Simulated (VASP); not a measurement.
# Which magnetic order does MnGe take?

Wanted: the lowest of several collinear orders of MnGe. The start is a computed cell from the Materials Project.

Program: VASP 6.6.1. Level of theory: PBEsol, spin-polarised, from parallel moments; plane waves and PAW (Mn_pv, Ge_d), in the first sound run; inputs show where later runs differ. Results are calculated unless marked as measured.

Most raw output is cut from this account.

## Step 1: The starting structure

Symmetry: P2_13, No. 198, cubic system. Conventional cell: a = 4.725 Å, b = 4.725 Å, c = 4.725 Å, α = 90.00°, β = 90.00°, γ = 90.00°. Nearest to Mn lie 7 Ge at 2.41 to 2.65 Å. Nearest to Ge lie 7 Mn at 2.41 to 2.65 Å. Farther neighbours are not listed.

## Step 2: Magnetic order, 8 atoms, start order ferro

Each run starts from other signs of the moments at the same geometry and cutoff; gentle mixing helps it keep them. Any wave vector in a name is a fraction of the reciprocal vectors of the first cell as typed.

INCAR

```
SYSTEM = MnGe
PREC = Normal
ENCUT = 380
EDIFF = 1E-06
NELM = 150
ISMEAR = -1
SIGMA = 0.05
LREAL = .FALSE.
ALGO = Normal
GGA = PS
NBANDS = 68
ISPIN = 2
MAGMOM = 3.5 3.5 3.5 3.5 0 0 0 0
LMAXMIX = 4
LORBIT = 11
LWAVE = .FALSE.
LCHARG = .TRUE.
KPAR = 4
AMIX = 0.2
BMIX = 1E-04
AMIX_MAG = 0.8
BMIX_MAG = 1E-04
```

POSCAR

```
MnGe
1.0
    4.7250030600      0.0000000000      0.0000000000
    0.0000000000      4.7250030600      0.0000000000
    0.0000000000      0.0000000000      4.7250030600
Mn Ge
4 4
Direct
    0.6371118200      0.1371118200      0.3628881800
    0.1371118200      0.3628881800      0.6371118200
    0.3628881800      0.6371118200      0.1371118200
    0.8628881800      0.8628881800      0.8628881800
    0.3423633700      0.8423633700      0.6576366300
    0.8423633700      0.6576366300      0.3423633700
    0.6576366300      0.3423633700      0.8423633700
    0.1576366300      0.1576366300      0.1576366300
```

KPOINTS

```
Automatic mesh
0
Gamma
8 8 8
0 0 0
```

The projector-augmented-wave data sets are Mn_pv and Ge_d (PBE family, release 64).

Run with:

```bash
$ mpirun -np 4 vasp_std
```

Wall time 37 s (4 MPI ranks of AMD EPYC 9R45, shared host); peak memory 1.3 GiB.

The magnetic state follows from one typed start and may not be the lowest. LASPH is off, so gradient terms of the non-spherical density inside the spheres are left out; for open d or f shells this can shift gaps and moments. The PAW data sets were made with PBE, which is usual practice but a small mismatch for other functionals.

This step gave:

* electronic cycles: 15
* electrons: 108
* free energy (TOTEN): -59.9536 eV
* energy at zero smearing: -59.9360 eV
* Fermi energy: 9.302 eV
* moment of the cell, from the last line of the log: 7.772 μB
* metallic: yes

Spin moment in the PAW sphere by atom:

```
atom  spin moment in the PAW sphere (μB)
 Mn1                                2.08
 Mn2                                2.08
 Mn3                                2.08
 Mn4                                2.08
 Ge5                               -0.12
 Ge6                               -0.12
 Ge7                               -0.12
 Ge8                               -0.12
```

Spin density in the ac plane at fractional y = 0.137, with atoms of Mn and Ge within 0.2 Å of it.

Ten even steps from '0' (0.0 e/Å³) to '9' (2.9 e/Å³), each cell a mean:
```
00000000000000
00000000000000
00000000000000
00000000000000
00000000000000
00000000000000
00000000010000
00000001462000
00000002894100
00000002673000
00000000120000
00000000000000
00000000000000
00000000000000
```
Columns run along a (4.7 Å), rows up along c (4.7 Å). Atoms in or near the plane, at fractional coordinates: Mn at (0.64, 0.36), Ge at (0.16, 0.16).

Valence density in the ac plane at fractional y = 0.137, with atoms of Mn and Ge within 0.2 Å of it. It is the smooth field of the valence electrons, not physical close to the nuclei.

Ten steps, logarithmic in the rise over the least value, from '_' (0 e/Å³) to '@' (16 e/Å³), each cell a mean:
```
..::::..________............
......__________..::::......
__....________....::::....__
__......______............__
__......................____
__................::..______
____..........::==++--..____
__..........::++%%%%##--..__
..::::::....::##@@@@%%==....
::++++++::..::**%%@@##==....
++%%@@%%++::..--++**==::....
**@@@@@@++::....::::......::
++%%@@%%==..______....__....
::++**++::________..........
```
Columns run along a (4.7 Å), rows up along c (4.7 Å). Atoms in or near the plane, at fractional coordinates: Mn at (0.64, 0.36), Ge at (0.16, 0.16).

The largest moment at the end is 2.08 μB, and the moments of the cell sum to 7.77 μB.

## Step 3: Magnetic order, 8 atoms, start order antiferro

This step: PBEsol, spin-polarised, from moments of both signs; plane waves and PAW (Mn_pv, Ge_d) (VASP 6.6.1).

INCAR, as its differences from that of step 2:

```diff
@@ -12,3 +12,3 @@
 ISPIN = 2
-MAGMOM = 3.5 3.5 3.5 3.5 0 0 0 0
+MAGMOM = 3.5 3.5 -3.5 -3.5 0 0 0 0
 LMAXMIX = 4
```

POSCAR is that of step 2.

KPOINTS is that of step 2.

Run with:

```bash
$ mpirun -np 4 vasp_std
```

It took 1.8 min on 4 MPI ranks; peak memory 2.8 GiB.

This step gave:

```yaml
electronic_cycles: 17
free_energy_toten: -59.5856 eV
energy_at_zero_smearing: -59.5512 eV
fermi_energy: 9.315 eV
```

Spin moment in the PAW sphere by atom:

| atom | spin moment in the PAW sphere (μB) |
| --- | --- |
| Mn1 | 1.67 |
| Mn2 | 1.67 |
| Mn3 | -1.67 |
| Mn4 | -1.67 |
| Ge5 | 0.00 |
| Ge6 | 0.00 |
| Ge7 | 0.00 |
| Ge8 | 0.00 |

Force by atom:

```
atom  x (eV/Å)  y (eV/Å)  z (eV/Å)   size
 Mn1    -0.170     0.058     0.285  0.336
 Mn2    -0.170    -0.058    -0.285  0.336
 Mn3     0.170     0.058    -0.285  0.336
 Mn4     0.170    -0.058     0.285  0.336
 Ge5     0.012     0.029     0.038  0.049
 Ge6     0.012    -0.029    -0.038  0.049
 Ge7    -0.012     0.029    -0.038  0.049
 Ge8    -0.012    -0.029     0.038  0.049
```

Spin density in the ac plane at fractional y = 0.137, with atoms of Mn and Ge within 0.2 Å of it.

Ten even steps from '_' (0.0 e/Å³) to '@' (2.3 e/Å³), each cell a mean:
```
____________________________
____________________________
____________________________
____________________________
____________________________
____________________________
__________________..________
______________..==++::______
______________::%%@@==..____
______________..++##--______
________________..::________
____________________________
____________________________
____________________________
```
Columns run along a (4.7 Å), rows up along c (4.7 Å). Atoms in or near the plane, at fractional coordinates: Mn at (0.64, 0.36), Ge at (0.16, 0.16).

Valence density in the ac plane at fractional y = 0.137, with atoms of Mn and Ge within 0.2 Å of it. It is the smooth field of the valence electrons, not physical close to the nuclei.

Ten steps, logarithmic in the rise over the least value, from '0' (0 e/Å³) to '9' (16 e/Å³), each cell a mean:
```
11210000111111
11100000122111
00000001122110
01110001111110
01111111111000
01111111121000
00111112453100
01111125887310
12221127998411
25552126897411
58985213564211
69995211221112
58984100011011
25652000011111
```
Columns run along a (4.7 Å), rows up along c (4.7 Å). Atoms in or near the plane, at fractional coordinates: Mn at (0.64, 0.36), Ge at (0.16, 0.16).

The largest moment at the end is 1.67 μB, and the moments of the cell sum to 0.00 μB.

## Step 4: Magnetic order, 16 atoms, start order antiferro q=(0,0,1/2)

System of this step: MnGe. The structure is cubic, space group P2_13 (No. 198). Conventional cell: a = 4.725 Å, b = 4.725 Å, c = 4.725 Å, α = 90.00°, β = 90.00°, γ = 90.00°. Mn has 7 Ge at 2.41 to 2.65 Å nearest. Ge has 7 Mn at 2.41 to 2.65 Å nearest. Farther neighbours are not listed.

INCAR, as its differences from that of step 3:

```diff
@@ -10,5 +10,5 @@
 GGA = PS
-NBANDS = 68
+NBANDS = 136
 ISPIN = 2
-MAGMOM = 3.5 3.5 -3.5 -3.5 0 0 0 0
+MAGMOM = 3.5 -3.5 3.5 -3.5 3.5 -3.5 3.5 -3.5 0 0 0 0 0 0 0 0
 LMAXMIX = 4
@@ -16,3 +16,3 @@
 LWAVE = .FALSE.
-LCHARG = .TRUE.
+LCHARG = .FALSE.
 KPAR = 4
```

POSCAR

```
MnGe
1.0
    4.7250030600      0.0000000000      0.0000000000
    0.0000000000      4.7250030600      0.0000000000
    0.0000000000      0.0000000000      9.4500061200
Mn Ge
8 8
Direct
    0.6371118200      0.1371118200      0.1814440900
    0.6371118200      0.1371118200      0.6814440900
    0.1371118200      0.3628881800      0.3185559100
    0.1371118200      0.3628881800      0.8185559100
    0.3628881800      0.6371118200      0.0685559100
    0.3628881800      0.6371118200      0.5685559100
    0.8628881800      0.8628881800      0.4314440900
    0.8628881800      0.8628881800      0.9314440900
    0.3423633700      0.8423633700      0.3288183150
    0.3423633700      0.8423633700      0.8288183150
    0.8423633700      0.6576366300      0.1711816850
    0.8423633700      0.6576366300      0.6711816850
    0.6576366300      0.3423633700      0.4211816850
    0.6576366300      0.3423633700      0.9211816850
    0.1576366300      0.1576366300      0.0788183150
    0.1576366300      0.1576366300      0.5788183150
```

KPOINTS

```
Automatic mesh
0
Gamma
8 8 4
0 0 0
```

Run with:

```bash
$ mpirun -np 4 vasp_std
```

Wall time 8.4 min (4 MPI ranks); peak memory 6.8 GiB.

Spin moment in the PAW sphere by atom:

```csv
atom,spin moment in the PAW sphere (μB)
Mn1,1.96
Mn2,-1.96
Mn3,1.96
Mn4,-1.96
Mn5,1.64
Mn6,-1.64
Mn7,1.64
Mn8,-1.64
Ge9,-0.08
Ge10,0.08
Ge11,-0.08
Ge12,0.08
Ge13,-0.04
Ge14,0.04
Ge15,-0.04
Ge16,0.04
```

The largest moment at the end is 1.96 μB, and the moments of the cell sum to 0.00 μB.

## Step 5: Magnetic order, 16 atoms, start order antiferro q=(0,0,1/2) (run 2)

INCAR, as its differences from that of step 4:

```diff
@@ -12,3 +12,3 @@
 ISPIN = 2
-MAGMOM = 3.5 -3.5 3.5 -3.5 3.5 -3.5 3.5 -3.5 0 0 0 0 0 0 0 0
+MAGMOM = 3.5 -3.5 -3.5 3.5 3.5 -3.5 3.5 -3.5 0 0 0 0 0 0 0 0
 LMAXMIX = 4
```

POSCAR is that of step 4.

KPOINTS is that of step 4.

Run with:

```bash
$ mpirun -np 4 vasp_std
```

Run time: 26 min. Hardware: 4 MPI ranks; peak memory 6.9 GiB.

The run was stopped at its time limit, and its numbers are not used.

## Step 6: Magnetic order, 16 atoms, start order antiferro q=(0,0,1/2) (run 3)

INCAR, as its differences from that of step 5:

```diff
@@ -12,3 +12,3 @@
 ISPIN = 2
-MAGMOM = 3.5 -3.5 -3.5 3.5 3.5 -3.5 3.5 -3.5 0 0 0 0 0 0 0 0
+MAGMOM = 3.5 -3.5 3.5 -3.5 -3.5 3.5 -3.5 3.5 0 0 0 0 0 0 0 0
 LMAXMIX = 4
```

POSCAR is that of step 5.

KPOINTS is that of step 5.

Run with:

```bash
$ mpirun -np 4 vasp_std
```

The job ended after 26 min (4 MPI ranks).

The run was stopped at its time limit, and its numbers are not used.

## Step 7: Magnetic order, 16 atoms, start order antiferro q=(0,1/2,1/2)

INCAR, as its differences from that of step 6:

```diff
@@ -12,3 +12,3 @@
 ISPIN = 2
-MAGMOM = 3.5 -3.5 3.5 -3.5 -3.5 3.5 -3.5 3.5 0 0 0 0 0 0 0 0
+MAGMOM = 3.5 -3.5 3.5 -3.5 3.5 -3.5 3.5 -3.5 0 0 0 0 0 0 0 0
 LMAXMIX = 4
```

POSCAR

```
MnGe
1.0
    4.7250030600      0.0000000000      0.0000000000
    0.0000000000      9.4500061200      0.0000000000
    0.0000000000      4.7250030600      4.7250030600
Mn Ge
8 8
Direct
    0.6371118200      0.8871118200      0.3628881800
    0.6371118200      0.3871118200      0.3628881800
    0.1371118200      0.8628881800      0.6371118200
    0.1371118200      0.3628881800      0.6371118200
    0.3628881800      0.2500000000      0.1371118200
    0.3628881800      0.7500000000      0.1371118200
    0.8628881800      0.0000000000      0.8628881800
    0.8628881800      0.5000000000      0.8628881800
    0.3423633700      0.0923633700      0.6576366300
    0.3423633700      0.5923633700      0.6576366300
    0.8423633700      0.1576366300      0.3423633700
    0.8423633700      0.6576366300      0.3423633700
    0.6576366300      0.7500000000      0.8423633700
    0.6576366300      0.2500000000      0.8423633700
    0.1576366300      0.0000000000      0.1576366300
    0.1576366300      0.5000000000      0.1576366300
```

KPOINTS

```
Automatic mesh
0
Gamma
8 4 8
0 0 0
```

Run with:

```bash
$ mpirun -np 4 vasp_std
```

The job ended after 16 min (4 MPI ranks).

The run was stopped at its time limit, and its numbers are not used.

## Step 8: Summary

This step: collinear magnetic orders, PBEsol; plane waves and PAW (VASP 6.6.1).

This step runs nothing: it gathers the runs above.

Numbers from this step:

```
mean moment in the lowest run : 2.079 μB
```

Orders, by row:

```csv
order,signs,energy above the lowest (meV/magnetic atom),total moment (μB),mean moment on carriers (μB),gap on the mesh (eV),"signs at the end, of the atoms given a moment"
ferro,++++,0,7.77,2.079,0,++++
antiferro,++--,96.2,0,1.669,0,++--
"antiferro q=(0,0,1/2)",+-+-+-+-,56.39,0,1.8,0,+-+-+-+-
```

## Step 9: What came out

* lowest order: fm
* mean moment in the lowest run: 2.08 μB

**Reading.** The lowest run started as ferro and holds 2.08 μB on average over the atoms that were given a moment; the next state, from antiferro q=(0,0,1/2), lies 56.4 meV a magnetic atom higher. It ends with the signs ++++ and a net moment of 7.77 μB a cell: all moments parallel. The cell was not relaxed for each state; their pressures run from -7.1 to -4.8 GPa, which can move the order. Only these collinear orders were tried, and their comparison leaves spin-orbit coupling out.

[Lines on the potential files, build, host, timing and source positions are cut from VASP's logs without a mark.]

[Logs are printed without paths, hosts, clocks, repeated set-up lines and the standing remarks that a program may print on its own settings, such as how far it seeks lower states.]

[Hosts, paths, dates, database ids (printed as entryN), source tags and the programs' standing remarks are cut or masked in the printed files.]

[Runs that stopped without an error message from VASP are left out.]

[In band tables of VASP the shares of atoms and orbitals are scaled to a sum of 1 inside the atoms' spheres.]
